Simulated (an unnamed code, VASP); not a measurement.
# NiS in two plane-wave programs

Aim: how closely do two programs agree when they are given the same cell, functional and k mesh? The cell comes out of the VASP series on this material, whose earlier steps may have relaxed, scaled or displaced it; both programs get it as it stands.

Program: the unnamed code. Level of theory: plane waves, with VASP 6.6.1 beside it; single point at PBEsol, DFT+U, relaxation of cell and atoms at PBEsol, DFT+U and band structure at PBEsol, DFT+U. Results are calculated unless marked as measured.

In doubt: warnings of the run leave room for a lower electronic state, so energies may not be the lowest and differences between runs may mislead.

## 1. Set-up

Symmetry: P6_3/mmc, No. 194, hexagonal system. Conventional cell: a = 3.430 Å, b = 3.430 Å, c = 5.340 Å, α = 90.00°, β = 90.00°, γ = 120.00°. Ni has 6 S at 2.39 Å and 2 Ni at 2.67 Å nearest. Nearest to S lie 6 Ni at 2.39 Å. Farther neighbours and most contacts between anions are not listed.

Structure file:

```cif
data_structure
_symmetry_space_group_name_H-M 'P 1'
_symmetry_Int_Tables_number 1
_cell_length_a 6.8600
_cell_length_b 3.4300
_cell_length_c 6.3467
_cell_angle_alpha 74.323
_cell_angle_beta 57.286
_cell_angle_gamma 60.000
_cell_volume 108.82
loop_
_atom_site_label
_atom_site_type_symbol
_atom_site_fract_x
_atom_site_fract_y
_atom_site_fract_z
_atom_site_occupancy
Ni1 Ni 0.00000 0.00000 0.00000 1
Ni2 Ni 0.50000 0.00000 0.00000 1
Ni3 Ni 0.75000 0.00000 0.50000 1
Ni4 Ni 0.25000 0.00000 0.50000 1
S5 S 0.70833 0.66667 0.25000 1
S6 S 0.20833 0.66667 0.25000 1
S7 S 0.79167 0.33333 0.75000 1
S8 S 0.29167 0.33333 0.75000 1
```

## 2. The unnamed code: single point, PBEsol, DFT+U

The unnamed code runs on its default PAW (the set named soft_2) files.

With cell and atoms fixed, the geometry can't cause a difference; cores, projectors, grids and the points listed under the comparison can.

input.yaml reads:

```yaml
crystal:
  lattice:
    - [6.86, 0.0, 0.0]
    - [1.715, 2.970467135, 0.0]
    - [3.43, 0.0, 5.34]
  atoms:
    - { symbol: Ni, position: [0.0, 0.0, 0.0], spin: 1.0 }
    - { symbol: Ni, position: [0.5, 0.0, 0.0], spin: -1.0 }
    - { symbol: Ni, position: [0.75, 0.0, 0.5], spin: 1.0 }
    - { symbol: Ni, position: [0.25, 0.0, 0.5], spin: -1.0 }
    - { symbol: S, position: [0.7083333333, 0.6666666667, 0.25] }
    - { symbol: S, position: [0.2083333333, 0.6666666667, 0.25] }
    - { symbol: S, position: [0.7916666667, 0.3333333333, 0.75] }
    - { symbol: S, position: [0.2916666667, 0.3333333333, 0.75] }
hamiltonian:
  xc: pbesol
  pseudopotentials: { kind: paw }
  hubbard: { sites: [{ species: Ni, l: d, u_eff: 5.0 }] }
magnetization:
  spin_polarized: true
kpoints:
  mp_grid: { grid: [8, 8, 8] }
scf:
  occupations: { method: gaussian, width: 0.05 }
  n_extra_bands: 10
output:
  forces: true
  stress: true
  eigenvalues: true
```

Command:

```console
dft run input.yaml --threads 4 --pin off --max-ram 9216MiB --backend cpu --events-out ev --progress --plain --runs-dir out
```

Numbers of over 12 decimals in the logs are rounded to 6 here.

The log of the run:

```text
Ni: projections on atomic orbitals take those of the free atom [Ne] 3s2 3p6 3d8 4s2, of charge +0.00 (hamiltonian.pseudopotentials.projection_atoms); the dataset's partial waves leave at most 1.6e-6 of an orbital's norm unspanned inside its sphere
S: projections on atomic orbitals take those of the free atom [Ne] 3s2 3p4, of charge +0.00 (hamiltonian.pseudopotentials.projection_atoms); the dataset's partial waves leave at most 1.6e-7 of an orbital's norm unspanned inside its sphere
scf.n_extra_bands = 10 over 48 filled bands (N_el = 96.0): the run solves 58 bands
Engine: dft, aarch64-unknown-linux-gnu
Pseudopotentials: kind: paw
Pseudopotential: Ni, paw, valence charge 18, recommended cutoff 420 eV (normal), Ni.paw
Pseudopotential: S, paw, valence charge 6, recommended cutoff 420 eV (normal), S.paw
Functional definition: PBEsol
  exchange = pbesol_x
  correlation = pbesol_c
Crystal: 8 atoms, lattice volume = 108.815 Å³
Basis set: ecut = 420 eV, 2153 PW (Γ), exchange–correlation on 96×48×90 points (8 copies of the dense FFT grid, shifted against one another)
Bands: 58, of which v1, the nominal top of the filled ones, is band 48 counted from 1 (47 counted from 0)
Symmetry: 4 space group operations
Space group: Imm2 (ITA 44), of the structure as read, at distance tolerance 4.8e-5 Å
Magnetic group: BNS 44.234 (UNI 332), of the structure as read, at distance tolerance 4.8e-5 Å
k-points: 95 of 512 (time reversal used)
Non-local potential: Ni, projectors of the file, l = 0: 3, l = 1: 2, l = 2: 3, l = 3: 1
Non-local potential: S, projectors of the file, l = 0: 2, l = 1: 2, l = 2: 2
PAW form: soft (Blöchl's): semilocal exchange-correlation on the pseudo side does not see the compensation charge
PAW frozen core: Ni, regenerated for the run's functional, and the local potential with it (the file was generated under x = pbe(κ = 0.804, μ = 0.219515), c = pbe(β = 0.066725))
PAW frozen core: S, regenerated for the run's functional, and the local potential with it (the file was generated under x = pbe(κ = 0.804, μ = 0.219515), c = pbe(β = 0.066725))
PAW one-centre angular grid: Ni, 590 points (default); XC on 64 Gauss nodes
PAW one-centre angular grid: S, 110 points (default); XC on 64 Gauss nodes
Initial density: superposition of atomic densities (chi_scale 0.1, normalization cell)
Starting moments: Σ|m| = 4 μB on 4 of 8 sites
Starting magnetic order: antiferromagnet; a translation exchanges its spin sublattices: spin-degenerate at every k-point
Initial wavefunctions: pseudopotential atomic-orbital guess
Functional: x = pbesol(κ = 0.804, μ = 0.123457), c = pbesol(β = 0.046)
SCF iter   1: F=—  HF=-26755.311324 eV  |F-HF|=—  |Δ(HF+E_count)|=         —  Δρ=1.11e-1 (↑1.11e-1 ↓1.11e-1)  dr2=3.39e1  dr2_m=3.01e0  M=0.000 μB ∫|m|=1.399 μB  β_m=0.30  ethr=3.10e-3  ⟨swp⟩=6.0  Hψ=19050  notcnv=0  defer=30
preconditioner: auto → Kerker (q_TF=auto, 2.672 Å⁻¹)  [metal: Δε(μ)=0.002 eV  Ē_g=8.969 eV  σ=0.050 eV  W_gap=0.02  n_scr=38 (ndim 8)  ℏωp=28.5 eV  f_vac=0.000  D(μ)=4.33/eV (n_scr^D=38)]
spin=Collinear: Kerker preconditioning applied to the charge; magnetization (m = ρ↑ − ρ↓) channel mixes plain (no charge-response kernel on spin).
SCF iter   2: F=—  HF=-26752.790107 eV  |F-HF|=—  |Δ(HF+E_count)|=    2.52e0  Δρ=2.81e-2 (↑2.81e-2 ↓2.81e-2)  dr2=9.28e-1  dr2_m=3.36e-1  M=0.000 μB ∫|m|=2.325 μB  β_m=0.30  ethr=3.10e-3  ⟨swp⟩=3.0  Hψ=11881  notcnv=0  defer=435
SCF iter   3: F=—  HF=-26752.914982 eV  |F-HF|=—  |Δ(HF+E_count)|=   1.25e-1  Δρ=2.34e-2 (↑2.34e-2 ↓2.34e-2)  dr2=1.32e0  dr2_m=2.65e-1  M=0.000 μB ∫|m|=2.189 μB  β_m=0.30  ethr=9.67e-4  ⟨swp⟩=2.1  Hψ=9239  notcnv=0  defer=428
SCF iter   4: F=—  HF=-26752.868501 eV  |F-HF|=—  |Δ(HF+E_count)|=   4.65e-2  Δρ=1.65e-2 (↑1.65e-2 ↓1.65e-2)  dr2=7.48e-1  dr2_m=6.87e-2  M=0.000 μB ∫|m|=2.775 μB  β_m=1.00  ethr=9.67e-4  ⟨swp⟩=2.5  Hψ=8717  notcnv=0  defer=428
SCF iter   5: F=—  HF=-26753.089325 eV  |F-HF|=—  |Δ(HF+E_count)|=   2.21e-1  Δρ=8.39e-3 (↑8.39e-3 ↓8.39e-3)  dr2=1.84e-1  dr2_m=2.29e-2  M=0.000 μB ∫|m|=3.005 μB  β_m=1.00  ethr=7.79e-4  ⟨swp⟩=2.1  Hψ=6873  notcnv=0  defer=420
SCF iter   6: F=—  HF=-26753.235683 eV  |F-HF|=—  |Δ(HF+E_count)|=   1.46e-1  Δρ=9.26e-3 (↑9.26e-3 ↓9.26e-3)  dr2=2.66e-1  dr2_m=3.90e-4  M=0.000 μB ∫|m|=2.998 μB  β_m=0.30  ethr=1.92e-4  ⟨swp⟩=2.5  Hψ=8798  notcnv=0  defer=420
SCF iter   7: F=—  HF=-26753.359212 eV  |F-HF|=—  |Δ(HF+E_count)|=   1.24e-1  Δρ=1.01e-2 (↑1.01e-2 ↓1.01e-2)  dr2=4.58e-2  dr2_m=9.14e-2  M=0.000 μB ∫|m|=3.416 μB  β_m=1.00  ethr=1.92e-4  ⟨swp⟩=2.8  Hψ=9210  notcnv=0  defer=409
SCF iter   8: F=—  HF=-26753.445912 eV  |F-HF|=—  |Δ(HF+E_count)|=   8.67e-2  Δρ=6.57e-3 (↑6.57e-3 ↓6.57e-3)  dr2=2.01e-2  dr2_m=3.79e-2  M=0.000 μB ∫|m|=3.685 μB  β_m=1.00  ethr=4.77e-5  ⟨swp⟩=2.0  Hψ=8036  notcnv=0  defer=409
SCF iter   9: F=—  HF=-26753.551351 eV  |F-HF|=—  |Δ(HF+E_count)|=   1.05e-1  Δρ=8.69e-3 (↑8.69e-3 ↓8.69e-3)  dr2=7.53e-2  dr2_m=5.68e-2  M=0.000 μB ∫|m|=4.009 μB  β_m=1.00  ethr=2.10e-5  ⟨swp⟩=2.0  Hψ=7548  notcnv=0  defer=409
SCF iter  10: F=—  HF=-26753.696213 eV  |F-HF|=—  |Δ(HF+E_count)|=   1.45e-1  Δρ=1.54e-2 (↑1.54e-2 ↓1.54e-2)  dr2=4.73e-1  dr2_m=1.20e-1  M=0.000 μB ∫|m|=4.481 μB  β_m=1.00  ethr=2.10e-5  ⟨swp⟩=2.0  Hψ=7158  notcnv=0  defer=409
[...]
spin-set hold released at iteration 15 (site moments contracting): the magnetisation degrees of freedom join the quasi-Newton model from the next iteration; the mixer history was flushed
SCF iter  16: F=—  HF=-26754.286717 eV  |F-HF|=—  |Δ(HF+E_count)|=   1.85e-1  Δρ=7.71e-3 (↑7.71e-3 ↓7.71e-3)  dr2=2.81e-1  dr2_m=5.57e-3  M=0.000 μB ∫|m|=5.963 μB  β_m=0.35  ethr=2.10e-5  ⟨swp⟩=3.0  Hψ=13121  notcnv=0  defer=505
SCF iter  17: F=—  HF=-26754.290817 eV  |F-HF|=—  |Δ(HF+E_count)|=   4.10e-3  Δρ=5.20e-3 (↑5.20e-3 ↓5.20e-3)  dr2=1.53e-1  dr2_m=5.58e-4  M=0.000 μB ∫|m|=5.991 μB  β_m=0.47  ethr=2.10e-5  ⟨swp⟩=2.0  Hψ=10892  notcnv=0  defer=513
SCF iter  18: F=—  HF=-26754.280496 eV  |F-HF|=—  |Δ(HF+E_count)|=   1.03e-2  Δρ=2.38e-3 (↑2.38e-3 ↓2.38e-3)  dr2=8.18e-3  dr2_m=9.29e-4  M=0.000 μB ∫|m|=5.933 μB  β_m=0.74  ethr=2.10e-5  ⟨swp⟩=2.0  Hψ=9994  notcnv=0  defer=513
SCF iter  19: F=—  HF=-26754.286217 eV  |F-HF|=—  |Δ(HF+E_count)|=   5.72e-3  Δρ=1.88e-3 (↑1.88e-3 ↓1.88e-3)  dr2=5.53e-3  dr2_m=1.38e-3  M=0.000 μB ∫|m|=5.879 μB  β_m=0.87  ethr=8.52e-6  ⟨swp⟩=2.0  Hψ=8667  notcnv=0  defer=510
SCF iter  20: F=—  HF=-26754.286071 eV  |F-HF|=—  |Δ(HF+E_count)|=   1.45e-4  Δρ=1.73e-4 (↑1.73e-4 ↓1.73e-4)  dr2=2.77e-5  dr2_m=1.64e-5  M=0.000 μB ∫|m|=5.878 μB  β_m=0.93  ethr=5.76e-6  ⟨swp⟩=2.0  Hψ=8037  notcnv=0  defer=510
SCF iter  21: F=—  HF=-26754.286120 eV  |F-HF|=—  |Δ(HF+E_count)|=   4.87e-5  Δρ=9.85e-5 (↑9.85e-5 ↓9.85e-5)  dr2=8.67e-6  dr2_m=4.75e-6  M=0.000 μB ∫|m|=5.876 μB  β_m=0.97  ethr=2.89e-8  ⟨swp⟩=2.0  Hψ=9653  notcnv=0  defer=510
SCF iter  22: F=—  HF=-26754.286144 eV  |F-HF|=—  |Δ(HF+E_count)|=   2.40e-5  Δρ=3.14e-5 (↑3.14e-5 ↓3.14e-5)  dr2=2.42e-6  dr2_m=2.11e-7  M=0.000 μB ∫|m|=5.872 μB  β_m=0.98  ethr=9.03e-9  ⟨swp⟩=2.0  Hψ=9560  notcnv=0  defer=510
SCF iter  23: F=—  HF=-26754.286145 eV  |F-HF|=—  |Δ(HF+E_count)|=   8.76e-7  Δρ=2.66e-5 (↑2.66e-5 ↓2.66e-5)  dr2=1.27e-6  dr2_m=3.52e-7  M=0.000 μB ∫|m|=5.872 μB  β_m=0.99  ethr=2.52e-9  ⟨swp⟩=2.0  Hψ=7667  notcnv=0  defer=510
SCF iter  24: F=—  HF=-26754.286145 eV  |F-HF|=—  |Δ(HF+E_count)|=   7.71e-9  Δρ=7.15e-6 (↑7.15e-6 ↓7.15e-6)  dr2=1.06e-7  dr2_m=2.26e-8  M=0.000 μB ∫|m|=5.872 μB  β_m=1.00  ethr=1.32e-9  ⟨swp⟩=2.0  Hψ=7397  notcnv=0  defer=510
SCF iter  25: F=-26754.286145 eV  HF=-26754.286145 eV  |F-HF|=3.97e-10  |Δ(HF+E_count)|=   2.90e-9  Δρ=8.22e-7 (↑8.22e-7 ↓8.22e-7)  dr2=2.42e-9  dr2_m=2.65e-10  M=0.000 μB ∫|m|=5.872 μB  ethr=1.04e-10  ⟨swp⟩=9.6  Hψ=20591  notcnv=0
SCF 1 converged in 25 iterations: F = -26754.286145 eV  dr2 = 2.42e-9
  greatest PAW one-centre occupation: 1.002 electrons in one spin orbital (limit 2), on the Ni atom at site 3 (counted from 0), in its partial waves of l = 1
WARN: an SCF from antiferromagnetic starting moments (1.26, 1.26, -1.26, -1.26, 0.00, 0.00, 0.00, 0.00 Bohr magnetons, atom by atom) was not made, by what the run has read of turns of its moments that order reads lower: the deck asks for what bars it, or types moments that do (magnetization.spin_polarized, in the input reference, names some of the keys), or the run goes by scf.lower_state_search: light, the default, which as a rule tries one only behind a close that has lost an order of both signs, or on which an open d or half-filled 4f shell of a PAW file has lost a moment that was set nearer to Hund's than to what is left; [rest of the remark cut]
SCF converged after 25 iterations
Magnetization: 0.0000 μB (48.0000 up, 48.0000 down)
Absolute magnetization: 5.8726 μB (∫|ρ↑−ρ↓|, with the PAW one-centre terms)
Spin contamination: 3.2638 ħ² per cell (⟨S²⟩ above its minimum at these occupations)
Per-site moments (μB) at R_I (Å): [(1.293668, 0.985164), (-1.293668, 0.985164), (1.293668, 0.985164), (-1.293668, 0.985164), (0.066899, 0.985164), (-0.066899, 0.985164), (-3.938759047435578e-17, 0.985164), (1.400797286134025e-17, 0.985164)]
Free energy (F): -26754.286145 eV
Harris-Foulkes:  -26754.286145 eV  (|F-HF|=3.97e-10)
Internal energy: -26754.286143 eV  (E = F + TS)
E sigma→0 (E₀):  -26754.286144 eV
Entropy (-TS):   -0.000002 eV (-0.000 meV/atom)
Fermi energy:    12.884604 eV
--- Per-component energies (eV) ---
  E_band       = -1494.165303
  E_kinetic    = 1555.115210
  E_local      = -17943.141276  (includes V_loc(G=0)·N_el)
  E_nonlocal   = 2687.763993
  E_hartree    = 7600.534818
  E_xc         = -720.312308
  E_vxc        = -784.161917  (∫ρ·V_xc dr)
  E_hubbard    = 5.772314  (on-site DFT+U / exact-exchange correction)
  E_vhub       = -74.460731  (the Hubbard potential's part of the band-sum identity)
  E_paw        = -8731.171883  (= ΣΔE_a)
  E_vpaw       = -2136.351320  (= ΣTr[D̂ρ^β])
  E_aug_tail   = 0.001820  (compensation charges beyond the density's cutoff)
  E_ewald      = -11209.885784
  E_core_change = 1.036953  (= ΣΔE_core)
  E_smearing   = -0.000002  (= −TS)
  E_closure    = 0.000000  (closes the sum)
  Σ components = -26754.286145   (vs F -26754.286145, Δ=0.00e0)
--- Forces (eV/Å), atoms counted from 1 ---
  atom   1  Ni     0.39929388    -0.23053243    -0.12925326
  atom   2  Ni     0.39929388    -0.23053243    -0.12925326
  atom   3  Ni     0.39929388    -0.23053243     0.12925326
  atom   4  Ni     0.39929388    -0.23053243     0.12925326
  atom   5  S     -0.39508986     0.22810524    -0.00000000
  atom   6  S     -0.39508986     0.22810524    -0.00000000
  atom   7  S     -0.40349649     0.23295881    -0.00000000
  atom   8  S     -0.40349649     0.23295881     0.00000000
  max |Σ_I F_I| component: 2.83e-6 eV/Å
--- Stress (GPa, compression-positive) ---
        4.354946       0.086667       0.000000
        0.086667       4.455020      -0.000000
        0.000000      -0.000000       4.412895
  P = ⅓ Tr σ = 4.4076 GPa (44.076 kbar)
--- Band table (eV; the first three rows and the last of 190) ---
  k-point 0 ↑: bands = [... 44 lower, 11.5482, 11.8595, 12.1987, 12.3380, 13.0627, 13.5124, 14.6378, 14.7468, ... 6 higher]
  k-point 1 ↑: bands = [... 44 lower, 11.6215, 11.8767, 11.8964, 12.2542, 13.2713, 13.5609, 14.6316, 14.7055, ... 6 higher]
  k-point 2 ↑: bands = [... 44 lower, 11.2172, 11.5651, 12.2353, 12.2416, 13.5621, 13.6271, 14.5088, 14.6589, ... 6 higher]
  k-point 94 ↓: bands = [... 44 lower, 10.1162, 10.4291, 11.4981, 11.7758, 13.0767, 13.3824, 14.2645, 14.3312, ... 6 higher]
Occupation matrices written to <dir>
```

Wall time 53 s (4 threads of Arm Neoverse V1, shared host); peak memory 1.2 GiB.

The column dr2 measures how far the density is from self-consistency, as an energy; F and HF (Harris–Foulkes) agree once it is small.

The run ends at a pressure of 4.41 GPa, with forces up to 0.48 eV/Å.

(Continued in part 2 of 3.)

[Lines on the potential files, build, host, timing and source positions are cut from VASP's logs without a mark.]

[Logs are printed without paths, hosts, clocks, repeated set-up lines and the standing remarks that a program may print on its own settings, such as how far it seeks lower states.]

[Hosts, paths, dates, database ids (printed as entryN), source tags and the programs' standing remarks are cut or masked in the printed files.]
